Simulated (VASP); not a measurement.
# SbAs (R-3m) in VASP: notebook, part 2 of 3

VASP 6.6.1.

### Step 4. Electric field gradients, PBEsol (24.84 Å³/atom)

This run uses another cell than the first one, of 24.84 Å³/atom.

Contents of INCAR:

```
SYSTEM = SbAs
  PREC = Accurate
  ENCUT = 520
  EDIFF = 1E-8
  ISMEAR = -1
  SIGMA = 0.05
  LREAL = .FALSE.
  LASPH = .TRUE.
  NELM = 100
  ALGO = Normal
  ISIF = 2
  LWAVE = .FALSE.
  LCHARG = .FALSE.
  GGA = PS
  LEFG = .TRUE.
  NBANDS = 12
```

Contents of KPOINTS:

```
Automatic mesh
0
G
  11 11 11
  0 0 0
```

Contents of POSCAR:

```
SbAs
1.0
    1.9992400719      1.1542617936      3.5880854440
   -1.9992400719      1.1542617936      3.5880854440
    0.0000000000     -2.3085235874      3.5880854440
Sb As
1 1
Direct
    0.5000000000      0.5000000000      0.5000000000
    0.0000000000      0.0000000000      0.0000000000
```

Potentials or basis: VASP PAW PBE potentials, release 64 (Sb, As).

The run is started by

```bash
> cat potpaw_PBE.64/Sb/POTCAR potpaw_PBE.64/As/POTCAR > POTCAR
> mpirun -np 1 vasp_std > vasp.out
```

OUTCAR:

```text
SYSTEM = SbAs
   PREC = Accurate
   ENCUT = 520
   EDIFF = 1E-8
   ISMEAR = -1
   LREAL = .FALSE.
   LASPH = .TRUE.
   NELM = 100
   ISIF = 2
   GGA = PS

 ion  position               nearest neighbor table
   1  0.500  0.500  0.500-   2 2.92   2 2.92   2 2.92   2 2.92   2 2.92   2 2.92
   2  0.000  0.000  0.000-   1 2.92   1 2.92   1 2.92   1 2.92   1 2.92   1 2.92

  LATTYP: Found a trigonal (rhomboedric) cell.
 ALAT       =     4.2665721964
 COS(alpha) =     0.5608613182

  Lattice vectors:

 A1 = (   1.9992400719,   1.1542617936,   3.5880854440)
 A2 = (  -1.9992400719,   1.1542617936,   3.5880854440)
 A3 = (   0.0000000000,  -2.3085235874,   3.5880854440)

Analysis of symmetry for initial positions (statically):
=====================================================================
 Subroutine PRICEL returns:
 Original cell was already a primitive cell.

 Routine SETGRP: Setting up the symmetry group for a
[... 548 lines left out ...]
  energy-cutoff  :      520.00
  volume of cell :       49.68
      direct lattice vectors                 reciprocal lattice vectors
     1.999240072  1.154261794  3.588085444     0.250095027  0.144392431  0.092900055
    -1.999240072  1.154261794  3.588085444    -0.250095027  0.144392431  0.092900055
     0.000000000 -2.308523587  3.588085444     0.000000000 -0.288784862  0.092900055

 POSITION                                       TOTAL-FORCE (eV/Angst)
 -----------------------------------------------------------------------------------
      0.00000     -0.00000      5.38213         0.000000      0.000000      0.000000
      0.00000      0.00000      0.00000         0.000000     -0.000000     -0.000000
 -----------------------------------------------------------------------------------
    total drift:                               -0.000000     -0.000000     -0.000000

  FREE ENERGIE OF THE ION-ELECTRON SYSTEM (eV)
  ---------------------------------------------------
  free  energy   TOTEN  =        -9.5726093348 eV

  energy  without entropy=       -9.5647776139  energy(sigma->0) =       -9.56869347

 Electric field gradients (V/A^2)
---------------------------------------------------------------------
 ion       V_xx      V_yy      V_zz      V_xy      V_xz      V_yz
---------------------------------------------------------------------
   1     -12.432   -12.432    24.865     0.000    -0.000     0.000
   2     -19.373   -19.373    38.747     0.000    -0.000     0.000
---------------------------------------------------------------------

 Electric field gradients after diagonalization (V/A^2)
 (convention: |V_zz| > |V_xx| > |V_yy|)
----------------------------------------------------------------------
 ion       V_xx      V_yy      V_zz     asymmetry (V_yy - V_xx)/ V_zz
----------------------------------------------------------------------
   1     -12.432   -12.432    24.865       0.000
   2     -19.373   -19.373    38.747       0.000
----------------------------------------------------------------------

           NMR quadrupolar parameters

 Cq : quadrupolar parameter    Cq=e*Q*V_zz/h
 eta: asymmetry parameters     (V_yy - V_xx)/ V_zz
 Q  : nuclear electric quadrupole moment in mb (millibarn)
----------------------------------------------------------------------
 ion       Cq(MHz)       eta       Q (mb)
----------------------------------------------------------------------
   1       0.060       0.000       1.000
   2       0.094       0.000       1.000
----------------------------------------------------------------------
```

stdout:

```text
POSCAR found type information on POSCAR SbAs
 POSCAR found :  2 types and       2 ions
 scaLAPACK will be used
 -----------------------------------------------------------------------------
|                                                                             |
|                                                                             |
|     You enforced a specific xc type in the INCAR file but a different       |
|     I HOPE YOU KNOW WHAT YOU ARE DOING!                                     |
|                                                                             |
 -----------------------------------------------------------------------------

 LDA part: xc-table for (Slater+PW92), standard interpolation
 POSCAR, INCAR and KPOINTS ok, starting setup
 FFT: planning ... GRIDC
 FFT: planning ... GRID_SOFT
 FFT: planning ... GRID
 WAVECAR not read
 entering main loop
ion   1

ion   2
```

Wall time 1.8 min (1 thread of Intel Xeon 8259CL, shared host); peak memory 0.25 GiB.

What came out:

- Free energy: -9.5726 eV
- Pressure: -2.8 GPa
- Band gap on the k mesh: zero (bands 5 and 6 overlap by 0.95 eV)
- Largest electric field gradient by atom: Sb +24.9; As +38.7 V/Å²

Electric field gradients, principal values (V/Å²):
```csv
atom,least,middle,greatest (by size)
1 Sb,-12.432,-12.432,24.865
2 As,-19.373,-19.373,38.747
```

Caveat: without QUAD_EFG the Cq values of the log hold for a quadrupole moment of 1 mb, not for the nuclei; the PAW data sets were made with another functional, which shifts forces and pressure a little; spin-orbit coupling is left out, which moves the levels of the heavy elements.

### Step 5. Electric field gradients, PBEsol (24.84 Å³/atom)

This run uses another cell than the first one, of 24.84 Å³/atom.

Contents of INCAR:

```
ALGO = Normal
EDIFF = 1E-8
ENCUT = 520
GGA = PS
ISIF = 2
ISMEAR = -1
LASPH = True
LCHARG = False
LEFG = True
LREAL = False
LWAVE = False
NBANDS = 12
NELM = 60
PREC = Accurate
SIGMA = 0.05
```

Contents of KPOINTS:

```
k-points
0
Gamma
  11 11 11
```

POSCAR is that of step 4.

Potentials or basis: VASP PAW PBE potentials, release 64 (Sb, As).

The run is started by

```bash
> cat potpaw_PBE.64/Sb/POTCAR potpaw_PBE.64/As/POTCAR > POTCAR
> mpirun -np 1 vasp_std > vasp.out
```

OUTCAR:

```text
EDIFF = 1E-8
   ENCUT = 520
   GGA = PS
   ISIF = 2
   ISMEAR = -1
   LASPH = True
   LREAL = False
   NELM = 60
   PREC = Accurate

 ion  position               nearest neighbor table
   1  0.500  0.500  0.500-   2 2.92   2 2.92   2 2.92   2 2.92   2 2.92   2 2.92
   2  0.000  0.000  0.000-   1 2.92   1 2.92   1 2.92   1 2.92   1 2.92   1 2.92

  LATTYP: Found a trigonal (rhomboedric) cell.
 ALAT       =     4.2665721964
 COS(alpha) =     0.5608613182

  Lattice vectors:

 A1 = (   1.9992400719,   1.1542617936,   3.5880854440)
 A2 = (  -1.9992400719,   1.1542617936,   3.5880854440)
[... 572 lines left out ...]
  free  energy   TOTEN  =        -9.5726093348 eV

  energy  without entropy=       -9.5647776139  energy(sigma->0) =       -9.56869347

 Electric field gradients (V/A^2)
---------------------------------------------------------------------
 ion       V_xx      V_yy      V_zz      V_xy      V_xz      V_yz
---------------------------------------------------------------------
   1     -12.432   -12.432    24.865     0.000    -0.000     0.000
   2     -19.373   -19.373    38.747     0.000    -0.000     0.000
---------------------------------------------------------------------

 Electric field gradients after diagonalization (V/A^2)
 (convention: |V_zz| > |V_xx| > |V_yy|)
----------------------------------------------------------------------
 ion       V_xx      V_yy      V_zz     asymmetry (V_yy - V_xx)/ V_zz
----------------------------------------------------------------------
   1     -12.432   -12.432    24.865       0.000
   2     -19.373   -19.373    38.747       0.000
----------------------------------------------------------------------

           NMR quadrupolar parameters

 Cq : quadrupolar parameter    Cq=e*Q*V_zz/h
 eta: asymmetry parameters     (V_yy - V_xx)/ V_zz
 Q  : nuclear electric quadrupole moment in mb (millibarn)
----------------------------------------------------------------------
 ion       Cq(MHz)       eta       Q (mb)
----------------------------------------------------------------------
   1       0.060       0.000       1.000
   2       0.094       0.000       1.000
----------------------------------------------------------------------
```

OSZICAR:

```text
N       E                     dE             d eps       ncg     rms          rms(c)
DAV:   1     0.239340389545E+02    0.23934E+02   -0.39173E+03  3504   0.687E+02
DAV:   2    -0.809383380247E+01   -0.32028E+02   -0.30886E+02  4736   0.104E+02
DAV:   3    -0.963239753401E+01   -0.15386E+01   -0.15236E+01  4300   0.218E+01
DAV:   4    -0.964334048397E+01   -0.10943E-01   -0.10939E-01  4088   0.223E+00
DAV:   5    -0.964342671509E+01   -0.86231E-04   -0.86230E-04  4260   0.223E-01    0.281E+00
DAV:   6    -0.957380777678E+01    0.69619E-01   -0.30972E-01  3852   0.169E+00    0.167E+00
DAV:   7    -0.957331668160E+01    0.49110E-03   -0.19557E-02  4364   0.712E-01    0.697E-01
DAV:   8    -0.957264213709E+01    0.67454E-03   -0.18238E-03  3828   0.192E-01    0.916E-02
DAV:   9    -0.957260986923E+01    0.32268E-04   -0.44122E-04  3996   0.879E-02    0.462E-02
DAV:  10    -0.957260892692E+01    0.94232E-06   -0.37680E-05  4112   0.345E-02    0.498E-03
DAV:  11    -0.957260959047E+01   -0.66356E-06   -0.13301E-06  4300   0.760E-03    0.243E-03
DAV:  12    -0.957260934241E+01    0.24807E-06   -0.58207E-08  4184   0.150E-03    0.144E-04
DAV:  13    -0.957260933484E+01    0.75673E-08   -0.22392E-09  2656   0.264E-04
   1 F= -.95726093E+01 E0= -.95686935E+01  d E =-.783172E-02
```

Wall time 1.8 min (1 thread of Intel Xeon 8259CL, shared host); peak memory 0.24 GiB.

What came out:

* Free energy: -9.5726 eV
* Pressure: -2.8 GPa
* Band gap on the k mesh: zero (bands 5 and 6 overlap by 0.95 eV)
* Largest electric field gradient by atom: Sb +24.9; As +38.7 V/Å²

Levels at points of the mesh, in eV from the Fermi level:
| k point | band 2 | band 3 | band 4 | band 5 | band 6 | band 7 | band 8 | band 9 |
| --- | --- | --- | --- | --- | --- | --- | --- | --- |
| (0.00, 0.00, 0.00) | -5.04 | -2.49 | -1.27 | -1.27 | 3.64 | 3.64 | 4.07 | 4.69 |

Electric field gradients, principal values (V/Å²):
```tsv
atom	least	middle	greatest (by size)
1 Sb	-12.432	-12.432	24.865
2 As	-19.373	-19.373	38.747
```

Caveat: without QUAD_EFG the Cq values of the log hold for a quadrupole moment of 1 mb, not for the nuclei; the PAW data sets were made with another functional, which shifts forces and pressure a little; spin-orbit coupling is left out, which moves the levels of the heavy elements.

[end of part 2 of 3]
